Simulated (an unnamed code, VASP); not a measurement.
## LaP in VASP and in the unnamed code

```
CELL_PARAMETERS angstrom
0.00000 2.99755 3.04263
2.99755 0.00000 3.04263
2.99755 2.99755 0.00000
ATOMIC_POSITIONS crystal
La 0.00000 0.00000 0.00000
P 0.50000 0.50000 0.50000
```

Change from the starting cell: z stretched by +1 % at fixed volume.

Alike in both runs: task single point; functional PBE; k mesh 10 × 10 × 10; occupations fermi-dirac, width 0.05 eV; no spin polarisation.

|  | VASP | unnamed code |
| --- | --- | --- |
| version | VASP 6.6.1 | unnamed code |
| potentials or method | VASP PAW PBE potentials, release 64 (La, P), cutoff 520 eV | all-electron LAPW, scalar-relativistic |

```tsv
	VASP	unnamed code	unnamed code less VASP
pressure (GPa)	0.9	1.1	+0.16
largest component of the traceless stress (GPa)	1.38	1.39	+0.006
```

The unnamed code ran all-electron here, so the differences hold the error of VASP's frozen core and of both bases.

The runs have no spin-orbit coupling, so splittings on La are missing.
